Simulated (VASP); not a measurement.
# CmAs (Fm-3m) in VASP: single point with PBE+U

Aim: the single point of CmAs with PBE+U.

Program: VASP 6.6.1. These are calculated values, not measurements. Logs are shortened: lines on timing, memory, paths and dates and some standing lists are left out, and cuts for length are marked.

## (1) The cell of the first run

Symmetry: Fm-3m, No. 225, cubic system. Conventional cell: a = 5.901 Å, b = 5.901 Å, c = 5.901 Å, α = 90.00°, β = 90.00°, γ = 90.00°. Cm (site symmetry m-3m) has 6 As at 2.95 Å within 3.9 Å. Within 3.9 Å of As (site symmetry m-3m) lie 6 Cm at 2.95 Å.

## (2) Single point, PBE+U, collinear spin, antiferromagnetic start

Contents of INCAR:

```
SYSTEM = CmAs
PREC = Accurate
ENCUT = 520
EDIFF = 1E-6
ISMEAR = -1
SIGMA = 0.03
LREAL = .FALSE.
LASPH = .TRUE.
NELM = 150
ALGO = Normal
ISIF = 2
LWAVE = .FALSE.
LCHARG = .TRUE.
ISPIN = 2
MAGMOM = 7 -7 0 0
LORBIT = 11
LMAXMIX = 6
LDAU = .TRUE.
LDAUTYPE = 2
LDAUL = 3 -1
LDAUU = 1 0
LDAUJ = 0 0
LDAUPRINT = 1
GGA = PE
LELF = .TRUE.
LVHAR = .TRUE.
NBANDS = 35
```

Contents of KPOINTS:

```
regular mesh
0
G
  6 3 6
  0 0 0
```

Contents of POSCAR:

```
CmAs
1.0
    0.0000000000      2.9505000000      2.9505000000
    5.9010000000      0.0000000000      5.9010000000
    5.9010000000      2.9505000000      2.9505000000
Cm As
2 2
Direct
    0.5000000000      0.0000000000      0.5000000000
    0.5000000000      0.5000000000      0.5000000000
    0.0000000000      0.0000000000      0.0000000000
    0.0000000000      0.5000000000      0.0000000000
```

Potentials or basis: VASP PAW PBE potentials, release 64 (Cm, As).

On the command line:

```
$ cat potpaw_PBE.64/Cm/POTCAR potpaw_PBE.64/As/POTCAR > POTCAR
$ mpirun -np 1 vasp_std > vasp.out
```

OUTCAR:

```text
SYSTEM = CmAs
   PREC = Accurate
   ENCUT = 520
   EDIFF = 1E-6
   ISMEAR = -1
   LREAL = .FALSE.
   LASPH = .TRUE.
   NELM = 150
   ISIF = 2
   ISPIN = 2
   LORBIT = 11
   GGA = PE

 ion  position               nearest neighbor table
   1  0.500  0.000  0.500-   3 2.95   4 2.95   4 2.95   3 2.95   4 2.95   4 2.95
   2  0.500  0.500  0.500-   3 2.95   4 2.95   3 2.95   4 2.95   3 2.95   3 2.95
   3  0.000  0.000  0.000-   1 2.95   2 2.95   2 2.95   1 2.95   2 2.95   2 2.95
   4  0.000  0.500  0.000-   1 2.95   2 2.95   1 2.95   2 2.95   1 2.95   1 2.95

  LATTYP: Found a simple tetragonal cell.
 ALAT       =     4.1726371158
 C/A-ratio  =     1.4142135624

  Lattice vectors:

 A1 = (   0.0000000000,  -2.9505000000,   2.9505000000)
 A2 = (   0.0000000000,  -2.9505000000,  -2.9505000000)
 A3 = (   5.9010000000,   0.0000000000,   0.0000000000)

Analysis of symmetry for initial positions (statically):
=====================================================================
 Subroutine PRICEL returns following result:

  LATTYP: Found a face centered cubic cell.
 ALAT       =     5.9010000000
[... 12 lines left out ...]
 Subroutine GETGRP returns: Found 16 space group operations
 (whereof 16 operations were pure point group operations)
 out of a pool of 16 trial point group operations.

The static configuration has the point symmetry D_4h.

Analysis of symmetry for dynamics (positions and initial velocities):
=====================================================================
 Subroutine PRICEL returns following result:

  LATTYP: Found a face centered cubic cell.
 ALAT       =     5.9010000000
[... 12 lines left out ...]
 Subroutine GETGRP returns: Found 16 space group operations
 (whereof 16 operations were pure point group operations)
 out of a pool of 16 trial point group operations.

The dynamic configuration has the point symmetry D_4h.

Analysis of structural, dynamic, and magnetic symmetry:
=====================================================================
 Subroutine PRICEL returns following result:

  LATTYP: Found a face centered cubic cell.
 ALAT       =     5.9010000000
[... 12 lines left out ...]
 Subroutine GETGRP returns: Found 16 space group operations
 (whereof 16 operations were pure point group operations)
 out of a pool of 16 trial point group operations.

The overall configuration has the point symmetry D_4h.

 Subroutine INISYM returns: Found 16 space group operations
 (whereof 16 operations are pure point group operations),
 and found     2 'primitive' translations

----------------------------------------------------------------------------------------

                                     Primitive cell

  volume of cell :      51.3709

  direct lattice vectors                    reciprocal lattice vectors
     2.950500000 -2.950500000  0.000000000     0.169462803 -0.169462803  0.169462803
     0.000000000 -2.950500000 -2.950500000    -0.169462803 -0.169462803 -0.169462803
     2.950500000  0.000000000 -2.950500000     0.169462803  0.169462803 -0.169462803

[... 173 lines left out ...]
 -0.0000 -0.0000 -0.0000  0.0000  0.0000  0.0118 -0.0000
 -0.0000  0.0000 -0.0000  0.0000 -0.0100 -0.0000  0.0253

spin component  2

  0.9803 -0.0000 -0.0025  0.0000 -0.0000 -0.0000 -0.0000
 -0.0000  0.9824 -0.0000  0.0000 -0.0000 -0.0000  0.0000
 -0.0025 -0.0000  0.9780 -0.0000 -0.0000  0.0000  0.0000
  0.0000  0.0000 -0.0000  0.9770 -0.0000 -0.0017 -0.0000
 -0.0000 -0.0000 -0.0000 -0.0000  0.9811 -0.0000  0.0004
 -0.0000 -0.0000  0.0000 -0.0017 -0.0000  0.9812 -0.0000
 -0.0000  0.0000  0.0000 -0.0000  0.0004 -0.0000  0.9809

 occupancies and eigenvectors

  o =  0.0026  v =  0.0000  1.0000  0.0000  0.0000 -0.0000 -0.0000 -0.0000  0.0000  0.0000  0.0000  0.0000  0.0000  0.0000  0.0000      0.0000  0.0000  0.0000  0.0000  0.0000  0.0000  0.0000  0.0000  0.0000  0.0000  0.0000  0.0000  0.0000  0.0000
  o =  0.0118  v =  0.0000  0.0000  0.0000 -0.0001  0.0000  1.0000  0.0000  0.0000  0.0000  0.0000  0.0000  0.0000  0.0000  0.0000      0.0000  0.0000  0.0000  0.0000  0.0000  0.0000  0.0000  0.0000  0.0000  0.0000  0.0000  0.0000  0.0000  0.0000
  o =  0.0118  v =  0.6125  0.0000 -0.7905  0.0000 -0.0000  0.0000  0.0000  0.0000  0.0000  0.0000  0.0000  0.0000  0.0000  0.0000      0.0000  0.0000  0.0000  0.0000  0.0000  0.0000  0.0000  0.0000  0.0000  0.0000  0.0000  0.0000  0.0000  0.0000
  o =  0.0124  v =  0.0000  0.0000  0.0000  0.0000  0.7906 -0.0000  0.6124  0.0000  0.0000  0.0000  0.0000  0.0000  0.0000  0.0000      0.0000  0.0000  0.0000  0.0000  0.0000  0.0000  0.0000  0.0000  0.0000  0.0000  0.0000  0.0000  0.0000  0.0000
  o =  0.0331  v =  0.0000  0.0000 -0.0000  0.0000  0.6124 -0.0000 -0.7906  0.0000  0.0000  0.0000  0.0000  0.0000  0.0000  0.0000      0.0000  0.0000  0.0000  0.0000  0.0000  0.0000  0.0000  0.0000  0.0000  0.0000  0.0000  0.0000  0.0000  0.0000
  o =  0.0336  v =  0.0000 -0.0000  0.0000  1.0000 -0.0000  0.0001  0.0000  0.0000  0.0000  0.0000  0.0000  0.0000  0.0000  0.0000      0.0000  0.0000  0.0000  0.0000  0.0000  0.0000  0.0000  0.0000  0.0000  0.0000  0.0000  0.0000  0.0000  0.0000
  o =  0.0336  v = -0.7905  0.0000 -0.6125  0.0000 -0.0000  0.0000  0.0000  0.0000  0.0000  0.0000  0.0000  0.0000  0.0000  0.0000      0.0000  0.0000  0.0000  0.0000  0.0000  0.0000  0.0000  0.0000  0.0000  0.0000  0.0000  0.0000  0.0000  0.0000
  o =  0.9764  v =  0.0000  0.0000  0.0000  0.0000  0.0000  0.0000  0.0000 -0.0162  0.0000 -0.0253 -0.9416 -0.0000 -0.3354 -0.0000      0.0000  0.0000  0.0000  0.0000  0.0000  0.0000  0.0000  0.0000  0.0000  0.0000  0.0000  0.0000  0.0000  0.0000
  o =  0.9764  v =  0.0000  0.0000  0.0000  0.0000  0.0000  0.0000  0.0000 -0.5390  0.0000 -0.8418  0.0282  0.0000  0.0101  0.0000      0.0000  0.0000  0.0000  0.0000  0.0000  0.0000  0.0000  0.0000  0.0000  0.0000  0.0000  0.0000  0.0000  0.0000
  o =  0.9806  v =  0.0000  0.0000  0.0000  0.0000  0.0000  0.0000  0.0000  0.0000 -0.0000  0.0000  0.0000 -0.6124 -0.0000  0.7906      0.0000  0.0000  0.0000  0.0000  0.0000  0.0000  0.0000  0.0000  0.0000  0.0000  0.0000  0.0000  0.0000  0.0000
  o =  0.9815  v =  0.0000  0.0000  0.0000  0.0000  0.0000  0.0000  0.0000  0.0000 -0.0000 -0.0000 -0.0000  0.7906  0.0000  0.6124      0.0000  0.0000  0.0000  0.0000  0.0000  0.0000  0.0000  0.0000  0.0000  0.0000  0.0000  0.0000  0.0000  0.0000
  o =  0.9819  v =  0.0000  0.0000  0.0000  0.0000  0.0000  0.0000  0.0000 -0.0146  0.0000  0.0094  0.3355  0.0000 -0.9419  0.0000      0.0000  0.0000  0.0000  0.0000  0.0000  0.0000  0.0000  0.0000  0.0000  0.0000  0.0000  0.0000  0.0000  0.0000
  o =  0.9819  v =  0.0000  0.0000  0.0000  0.0000  0.0000  0.0000  0.0000  0.8420  0.0000 -0.5391  0.0058  0.0000 -0.0163  0.0000      0.0000  0.0000  0.0000  0.0000  0.0000  0.0000  0.0000  0.0000  0.0000  0.0000  0.0000  0.0000  0.0000  0.0000
  o =  0.9824  v =  0.0000  0.0000  0.0000  0.0000  0.0000  0.0000  0.0000 -0.0000  1.0000  0.0000 -0.0000  0.0000  0.0000  0.0000      0.0000  0.0000  0.0000  0.0000  0.0000  0.0000  0.0000  0.0000  0.0000  0.0000  0.0000  0.0000  0.0000  0.0000

 number of electron      46.0000001 magnetization       0.0000000

 Free energy of the ion-electron system (eV)
  ---------------------------------------------------
  ext. energy  EPLUGINS =         0.00000000
  ---------------------------------------------------
  free energy    TOTEN  =       -49.80520054 eV

  energy without entropy =      -49.80346576  energy(sigma->0) =      -49.80433315

 E-fermi :   7.2323     XC(G=0): -10.5379

 val. band max:        7.2306351049   @ k =   0.3333   0.0000   0.3333
 cond. band min:       7.5020688742   @ k =   0.0000   0.3333   0.3333
 fundamental gap:      0.2714337694
 Fermi energy:         7.2323078423

 spin component 1

 k-point     1 :       0.0000    0.0000    0.0000
  band No.  band energies     occupation
      1     -44.3849      1.00000
      2     -40.6549      1.00000
      3     -14.2331      1.00000
      4     -14.1554      1.00000
      5     -14.1554      1.00000
      6     -11.5549      1.00000
[... 749 lines left out ...]
     34      11.0063      0.00000
     35      11.2517      0.00000
 Fermi energy:         7.2323078423

 spin component 2

 k-point     1 :       0.0000    0.0000    0.0000
  band No.  band energies     occupation
      1     -44.3849      1.00000
      2     -40.6549      1.00000
      3     -14.2331      1.00000
      4     -14.1554      1.00000
      5     -14.1554      1.00000
      6     -11.5549      1.00000
[... 749 lines left out ...]
     34      11.0063      0.00000
     35      11.2517      0.00000

------------------------ aborting loop because EDIFF is reached ----------------------------------------

  FORCE on cell =-STRESS in cart. coord.  units (eV):
  Direction    XX          YY          ZZ          XY          YZ          ZX
  --------------------------------------------------------------------------------------
  -------------------------------------------------------------------------------------
  Total        1.2499635      0.4468586      0.4468586      0.0000000      0.0000000     -0.0000000
  in kB       19.4922097      6.9684124      6.9684124      0.0000000      0.0000000     -0.0000000
  external PRESSURE =      11.1430115 kB  Pullay stress =       0.0000000 kB

 VOLUME and BASIS-vectors are now :
 -----------------------------------------------------------------------------
  energy-cutoff  :      520.00
  volume of cell :      102.74
      direct lattice vectors                 reciprocal lattice vectors
     0.000000000  2.950500000  2.950500000    -0.169462803  0.169462803  0.169462803
     5.901000000  0.000000000  5.901000000     0.000000000 -0.169462803  0.169462803
     5.901000000  2.950500000  2.950500000     0.169462803  0.169462803 -0.169462803

 POSITION                                       TOTAL-FORCE (eV/Angst)
 -----------------------------------------------------------------------------------
      2.95050      2.95050      2.95050        -0.000000     -0.000000     -0.000000
      5.90100      2.95050      5.90100         0.000000      0.000000     -0.000000
      0.00000      0.00000      0.00000         0.000000     -0.000000      0.000000
      2.95050      0.00000      2.95050         0.000000     -0.000000      0.000000
 -----------------------------------------------------------------------------------
    total drift:                               -0.000000     -0.000000      0.000000

  FREE ENERGIE OF THE ION-ELECTRON SYSTEM (eV)
  ---------------------------------------------------
  free  energy   TOTEN  =       -49.8052005367 eV

  energy  without entropy=      -49.8034657561  energy(sigma->0) =      -49.80433315

 total charge

# of ion       s       p       d       f       tot
--------------------------------------------------
    1        2.154   6.262   0.738   6.983  16.137
    2        2.154   6.262   0.738   6.983  16.137
    3        1.209   1.640   0.018   0.000   2.868
    4        1.209   1.640   0.018   0.000   2.868
--------------------------------------------------
tot          6.727  15.805   1.512  13.966  38.011

 magnetization (x)

# of ion       s       p       d       f       tot
--------------------------------------------------
    1        0.024  -0.104   0.131   6.711   6.761
    2       -0.024   0.104  -0.131  -6.711  -6.761
    3        0.004   0.051  -0.003   0.000   0.053
    4       -0.004  -0.051   0.003   0.000  -0.053
--------------------------------------------------
tot          0.000   0.000   0.000  -0.000  -0.000
```

It took 6.2 min on 1 thread of Intel Xeon Platinum 8488C (Sapphire Rapids), shared host; peak memory 0.49 GiB.

Results:

| Item | Value |
| --- | --- |
| Free energy | -49.8052 eV |
| Pressure | 1.1 GPa |
| Band gap on the k mesh | zero (filled and empty bands overlap) |
| Net moment | 0.00 μB per cell |
| Site moments | Cm +6.76, -6.76; As +0.05, -0.05 μB |
| Valence electrons inside the program's atomic spheres | Cm 16.14; As 2.87 |

Stress tensor (GPa, compression positive):
```
1.95 0.00 0.00
0.00 0.70 0.00
0.00 0.00 0.70
```

Eigenvalues of the final occupation matrices:
| site | spin | trace | eigenvalues |
| --- | --- | --- | --- |
| site 1 f | 1 | 6.86 | 0.98 0.98 0.98 0.98 0.98 0.98 0.98 |
| site 1 f | 2 | 0.14 | 0.00 0.01 0.01 0.01 0.03 0.03 0.03 |
| site 2 f | 1 | 0.14 | 0.00 0.01 0.01 0.01 0.03 0.03 0.03 |
| site 2 f | 2 | 6.86 | 0.98 0.98 0.98 0.98 0.98 0.98 0.98 |

Caveat: the k points lie up to 0.50 Å⁻¹ apart; the magnetic or orbital state may not be the lowest; spin-orbit coupling is left out, which moves the levels of the heavy elements; the U is typed as a test and isn't derived for this compound.
